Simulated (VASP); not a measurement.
# Mn3IrN (P1) in VASP: reference runs

How does Mn3IrN come out in PBE? The cell is run as given.

All numbers are computed with VASP 6.6.1; they aren't measurements. Logs are shortened: lines on timing, memory, paths and dates and some standing lists are left out, and cuts for length are marked.

**1. The cell of the first run**

The typed cell holds 5 atoms: a = 3.999 Å, b = 3.726 Å, c = 4.020 Å, α = 93.86°, β = 87.96°, γ = 89.50°.

**2. Single point, PBE, collinear spin, ferromagnetic start (cell sheared at random, sigma 0.03, atoms nudged by 0.01 Å)**

INCAR

```
SYSTEM = Mn3IrN
PREC = Accurate
ENCUT = 520
EDIFF = 1E-7
ISMEAR = -1
SIGMA = 0.05
LREAL = .FALSE.
LASPH = .TRUE.
NELM = 150
ALGO = Normal
ISIF = 2
LWAVE = .FALSE.
LCHARG = .FALSE.
ISPIN = 2
MAGMOM = 4 4 4 0.6 0
LORBIT = 11
LMAXMIX = 4
GGA = PE
NBANDS = 38
```

KPOINTS

```
Automatic mesh
0
G
  7 7 7
  0 0 0
```

POSCAR

```
Mn3IrN
1.0
    3.9979609900      0.0180869900      0.0715311700
    0.0180869900      3.7235534700     -0.1304992000
    0.0715311700     -0.1304992000      4.0174855400
Mn Ir N
3 1 1
Direct
    0.0012972700      0.5004907600      0.5040406600
    0.4966408200      0.0028857800      0.4990060600
    0.5001120300      0.4993818300      0.9984791700
    0.0026569800      0.9956738600      0.9992968500
    0.4992929000      0.5015677600      0.4991772700
```

Potentials or basis: VASP PAW PBE potentials, release 64 (Mn_pv, Ir, N).

Started as:

```sh
$ cat potpaw_PBE.64/Mn_pv/POTCAR potpaw_PBE.64/Ir/POTCAR potpaw_PBE.64/N/POTCAR > POTCAR
$ mpirun -np 1 vasp_std > vasp.out
```

OUTCAR:

```text
SYSTEM = Mn3IrN
   PREC = Accurate
   ENCUT = 520
   EDIFF = 1E-7
   ISMEAR = -1
   LREAL = .FALSE.
   LASPH = .TRUE.
   NELM = 150
   ISIF = 2
   ISPIN = 2
   LORBIT = 11
   GGA = PE

 ion  position               nearest neighbor table
   1  0.001  0.500  0.504-   5 1.99   5 2.01   4 2.62   4 2.67   2 2.70   2 2.74   2 2.74   2 2.75
                             3 2.77   3 2.80   4 2.83   4 2.83   3 2.87   3 2.90
   2  0.497  0.003  0.499-   5 1.86   5 1.87   3 2.64   3 2.66   1 2.70   1 2.74   1 2.74   1 2.75
                             4 2.77   4 2.80   3 2.82   3 2.84   4 2.87   4 2.90
   3  0.500  0.499  0.998-   5 2.01   5 2.01   2 2.64   2 2.66   4 2.70   4 2.74   4 2.74   4 2.75
                             1 2.77   1 2.80   2 2.82   2 2.84   1 2.87   1 2.90
   4  0.003  0.996  0.999-   1 2.62   1 2.67   3 2.70   3 2.74   3 2.74   3 2.75   2 2.77   2 2.80
                             1 2.83   1 2.83   2 2.87   2 2.90
   5  0.499  0.502  0.499-   2 1.86   2 1.87   1 1.99   3 2.01   1 2.01   3 2.01

  LATTYP: Found a triclinic cell.
 ALAT       =     6.7393252915
 B/A-ratio  =     1.3135025725
 C/A-ratio  =     0.5965346257
 COS(alpha) =     0.0037395617
 COS(beta)  =     0.5803717722
 COS(gamma) =     0.7775161783

  Lattice vectors:

 A1 = (  -4.0875791500,  -3.6111412600,  -3.9585175100)
 A2 = (  -8.0140089700,  -3.7597274500,  -0.0125631400)
 A3 = (  -0.0715311700,   0.1304992000,  -4.0174855400)

Analysis of symmetry for initial positions (statically):
=====================================================================
 Subroutine PRICEL returns:
 Original cell was already a primitive cell.

 Routine SETGRP: Setting up the symmetry group for a
 triclinic supercell.

 Subroutine GETGRP returns: Found  1 space group operations
 (whereof  1 operations were pure point group operations)
 out of a pool of  2 trial point group operations.

The static configuration has the point symmetry C_1 .

Analysis of symmetry for dynamics (positions and initial velocities):
=====================================================================
 Subroutine PRICEL returns:
 Original cell was already a primitive cell.

 Routine SETGRP: Setting up the symmetry group for a
 triclinic supercell.

 Subroutine GETGRP returns: Found  1 space group operations
 (whereof  1 operations were pure point group operations)
 out of a pool of  2 trial point group operations.

The dynamic configuration has the point symmetry C_1 .

Analysis of structural, dynamic, and magnetic symmetry:
=====================================================================
 Subroutine PRICEL returns:
 Original cell was already a primitive cell.

 Routine SETGRP: Setting up the symmetry group for a
 triclinic supercell.

 Subroutine GETGRP returns: Found  1 space group operations
 (whereof  1 operations were pure point group operations)
 out of a pool of  2 trial point group operations.

The overall configuration has the point symmetry C_1 .

 Subroutine INISYM returns: Found  1 space group operations
 (whereof  1 operations are pure point group operations),
 and found     1 'primitive' translations

----------------------------------------------------------------------------------------

                                     Primitive cell

  volume of cell :      59.7180

  direct lattice vectors                    reciprocal lattice vectors
     3.997960990  0.018086990  0.071531170     0.250214223 -0.001373103 -0.004499657
     0.018086990  3.723553470 -0.130499200    -0.001373103  0.268874285  0.008758239
     0.071531170 -0.130499200  4.017485540    -0.004499657  0.008758239  0.249276519

  length of vectors
     3.998641760  3.725883469  4.020240890     0.250258445  0.269020396  0.249470913

  position of ions in fractional coordinates (direct lattice)
     0.001297270  0.500490760  0.504040660
     0.496640820  0.002885780  0.499006060
     0.500112030  0.499381830  0.998479170
     0.002656980  0.995673860  0.999296850
     0.499292900  0.501567760  0.499177270

  ion indices of the primitive-cell ions
   primitive index   ion index
                 1           1
[... 36 lines left out ...]
  0.428571  0.000000  0.000000      2.000000
  0.000000  0.142857  0.000000      2.000000
  0.142857  0.142857  0.000000      2.000000
[... 16 lines left out ...]
 -0.428571  0.428571 -0.000000      2.000000
 -0.285714  0.428571  0.000000      2.000000
 [... further k-points ...]
   k-points           NKPTS =    172   k-points in BZ     NKDIM =    172   number of bands    NBANDS=     38
   number of dos      NEDOS =    301   number of ions     NIONS =      5
   total plane-waves  NPLWV =  25200
   dimension x,y,z NGX =    30 NGY =   28 NGZ =   30
   dimension x,y,z NGXF=    60 NGYF=   56 NGZF=   60
   ions per type =               3   1   1
   NGX,Y,Z   is equivalent  to a cutoff of  12.47, 12.49, 12.41 a.u.
   NGXF,Y,Z  is equivalent  to a cutoff of  24.95, 24.99, 24.81 a.u.
 SYSTEM =  Mn3IrN
   PREC   = accura    normal or accurate (medium, high low for compatibility)
   ISTART =      0    job   : 0-new  1-cont  2-samecut
   ICHARG =      2    charge: 1-file 2-atom 10-const
   ISPIN  =      2    spin polarized calculation?
   LNONCOLLINEAR =      F non collinear calculations
   LSORBIT =      F    spin-orbit coupling
   LASPH  =      T    aspherical Exc in radial PAW
   ENCUT  =  520.0 eV  38.22 Ry    6.18 a.u.   7.43  6.93  7.47*2*pi/ulx,y,z
   NELM   =    150;   NELMIN=  2; NELMDL= -5     # of ELM steps
   EDIFF  = 0.1E-06   stopping-criterion for ELM
   LREAL  =      F    real-space projection
   EDIFFG = 0.1E-05   stopping-criterion for IOM
   NSW    =      0    number of steps for IOM
   IBRION =     -1    ionic relax: 0-MD 1-quasi-New 2-CG
   NFREE  =      0    steps in history (QN), initial steepest desc. (CG)
   ISIF   =      2    stress and relaxation
   ISYM   =      2    0-nonsym 1-usesym 2-fastsym
   POTIM  = 0.5000    time-step for ionic-motion
   TEBEG  =    0.0;   TEEND  =   0.0 temperature during run
   PSTRESS=    0.0 pullay stress
   NELECT =      53.0000    total number of electrons
   NUPDOWN=      -1.0000    fix difference up-down
   EMIN   =  10.00;   EMAX   =-10.00  energy-range for DOS
   EFERMI =   0.00;   METHOD = LEGACY
   ISMEAR =    -1;   SIGMA  =   0.05  broadening in eV -4-tet -1-fermi 0-gaus
   EFERMI_NEDOS =   21; number of points for ismear=-14 and -15
   IALGO  =     38    algorithm
   IMIX   =      4    mixing-type and parameters
     AMIX     =   0.40;   BMIX     =  1.00
     AMIX_MAG =   1.60;   BMIX_MAG =  1.00
  volume/ion in A,a.u.               =      11.94        80.60
  Fermi-wavevector in a.u.,A,eV,Ry     =   1.573252  2.973016 33.676090  2.475123
  Thomas-Fermi vector in A             =   2.674565
   LORBIT       =     11    0 simple, 1 ext, 2 COOP (PROOUT), +10 PAW based schemes
   GGA     = PE    functional components
   LHFCALC =     F    Hartree Fock is set to
   AEXX    =    0.0000 exact exchange contribution
   IVDW    =     0    specifies the selected vdW correction
   LEPSILON=     F    determine dielectric tensor
   LRPA    =     F    only Hartree local field effects (RPA)
 spin polarized calculation
  energy-cutoff  :      520.00
  volume of cell :       59.72
 maximum number of plane-waves:      1625
 NGX is ok and might be reduce to    30
   NGX = 15   NGY = 13   NGZ = 15

 number of electron      53.0000000 magnetization      12.6000000

 number of electron      53.0000036 magnetization       7.8922892

 Free energy of the ion-electron system (eV)
  ---------------------------------------------------
  ext. energy  EPLUGINS =         0.00000000
  ---------------------------------------------------
  free energy    TOTEN  =       -44.76770483 eV

  energy without entropy =      -44.72484229  energy(sigma->0) =      -44.74627356

 E-fermi :   8.6446     XC(G=0): -13.0630

 val. band max:        8.6391815298   @ k =   0.1429   0.1429   0.2857
 cond. band min:       8.6449203878   @ k =   0.0000   0.2857   0.4286
 fundamental gap:      0.0057388580
 Fermi energy:         8.6445585566

 spin component 1

 k-point     1 :       0.0000    0.0000    0.0000
  band No.  band energies     occupation
      1     -41.0067      1.00000
      2     -40.9959      1.00000
      3     -40.8939      1.00000
      4     -40.8662      1.00000
      5     -40.8394      1.00000
      6     -40.7892      1.00000
[... 973 lines left out ...]
     37      16.0879      0.00000
     38      16.7832      0.00000

 [... further k-points ...]

 spin component 2

 k-point     1 :       0.0000    0.0000    0.0000
  band No.  band energies     occupation
      1     -38.9351      1.00000
      2     -38.2684      1.00000
      3     -38.2602      1.00000
      4     -38.0127      1.00000
      5     -37.9773      1.00000
      6     -37.7225      1.00000
[... 973 lines left out ...]
     37      16.9058      0.00000
     38      17.5606      0.00000

 [... further k-points ...]

------------------------ aborting loop because EDIFF is reached ----------------------------------------

  FORCE on cell =-STRESS in cart. coord.  units (eV):
  Direction    XX          YY          ZZ          XY          YZ          ZX
  --------------------------------------------------------------------------------------
  -------------------------------------------------------------------------------------
  Total       -2.4551990     -0.4409949     -2.9524673      0.0269493      0.7654083     -0.9882499
  in kB      -65.8706658    -11.8314764    -79.2119017      0.7230232     20.5351804    -26.5138092
  external PRESSURE =     -52.3046813 kB  Pullay stress =       0.0000000 kB

 VOLUME and BASIS-vectors are now :
 -----------------------------------------------------------------------------
  energy-cutoff  :      520.00
  volume of cell :       59.72
      direct lattice vectors                 reciprocal lattice vectors
     3.997960990  0.018086990  0.071531170     0.250214223 -0.001373103 -0.004499657
     0.018086990  3.723553470 -0.130499200    -0.001373103  0.268874285  0.008758239
     0.071531170 -0.130499200  4.017485540    -0.004499657  0.008758239  0.249276519

 POSITION                                       TOTAL-FORCE (eV/Angst)
 -----------------------------------------------------------------------------------
      0.05029      1.79785      1.95976        -0.167414     -0.004040     -0.137556
      2.02130     -0.04539      2.03990         0.118192     -0.202828     -0.018518
      2.07988      1.73822      3.98198         0.031997      0.006991      0.103708
      0.10011      3.57709      3.88492        -0.072837      0.127168      0.081136
      2.04093      1.81150      1.97570         0.090062      0.072709     -0.028770
 -----------------------------------------------------------------------------------
    total drift:                               -0.000031     -0.000861     -0.000181

  FREE ENERGIE OF THE ION-ELECTRON SYSTEM (eV)
  ---------------------------------------------------
  free  energy   TOTEN  =       -44.7677048272 eV

  energy  without entropy=      -44.7248422871  energy(sigma->0) =      -44.74627356

 total charge

# of ion       s       p       d       tot
------------------------------------------
    1        0.307   6.314   5.054  11.675
    2        0.332   6.380   5.132  11.844
    3        0.306   6.311   5.048  11.665
    4        0.666   0.526   6.993   8.185
    5        1.256   2.511   0.000   3.766
--------------------------------------------------
tot          2.866  22.042  22.227  47.135

 magnetization (x)

# of ion       s       p       d       tot
------------------------------------------
    1        0.012   0.009   2.861   2.882
    2        0.001   0.003   1.889   1.893
    3        0.012   0.009   2.816   2.837
    4       -0.044  -0.053   0.344   0.247
    5       -0.005  -0.084   0.000  -0.089
--------------------------------------------------
tot         -0.024  -0.116   7.911   7.771
```

It took 22 min on 1 thread of AMD EPYC 7R43 (Zen 3), shared host; peak memory 0.57 GiB.

What came out:

| Property | Result |
| --- | --- |
| Free energy | -44.7677 eV |
| Pressure | -5.2 GPa |
| Largest force | 0.235 eV/Å |
| Band gap on the k mesh | none (metal or under the smearing width) |
| Net moment | 7.89 μB per cell |
| Site moments | Mn +2.88, +1.89, +2.84; Ir +0.25; N -0.09 μB |
| Valence electrons inside the program's atomic spheres | Mn 11.68, 11.84, 11.66; Ir 8.19; N 3.77 |

Forces in eV/Å, atoms in the order of the input:
```
Mn  -0.167 -0.004 -0.138
Mn   0.118 -0.203 -0.019
Mn   0.032  0.007  0.104
Ir  -0.073  0.127  0.081
N    0.090  0.073 -0.029
```

Caveat: only a ferromagnetic start was run, and an antiferromagnetic order may lie lower in energy.
